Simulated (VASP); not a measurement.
A run of VASP 6.6.1 is set up as follows.

INCAR

```
PREC = Accurate
ENCUT = 500
EDIFF = 1E-6
ISMEAR = 0
SIGMA = 0.02
LREAL = F
LASPH = T
NELM = 80
ALGO = Normal
ISIF = 2
LWAVE = F
LCHARG = T
GGA = PE
LELF = T
LVHAR = T
NBANDS = 24
```

Contents of KPOINTS:

```
Automatic mesh
0
Gamma
  3 3 2
```

Contents of POSCAR:

```
Ba2NF
1.0
    4.1081960000      0.0000000000      0.0000000000
    0.0000000000      4.1081960000      0.0000000000
    0.0000000000      0.0000000000      5.5987570000
Ba F N
2 1 1
Direct
    0.5000000000      0.5000000000      0.5000000000
    0.0000000000      0.0000000000      0.0000000000
    0.5000000000      0.5000000000      0.0000000000
    0.0000000000      0.0000000000      0.5000000000
```

Potentials or basis: VASP PAW PBE potentials, release 64 (Ba_sv_GW, F_GW, N_GW).

The run is started by

```bash
$ cat potpaw_PBE.64/Ba_sv_GW/POTCAR potpaw_PBE.64/F_GW/POTCAR potpaw_PBE.64/N_GW/POTCAR > POTCAR
$ mpirun -np 1 vasp_std > vasp.out
```

Task: What does it give for the band gap on the k mesh?

Result: None (metal or under the smearing width).

Caveat: the k mesh is coarse (spacing up to 0.56 Å⁻¹), so the values aren't converged. The run has no spin-orbit coupling, so splittings on Ba are missing.

Cost: the PBE single point behind this (4 atoms in its input) took 22 s of wall time on one MPI rank of Intel Xeon Platinum 8488C (Sapphire Rapids). The host was shared with other jobs.
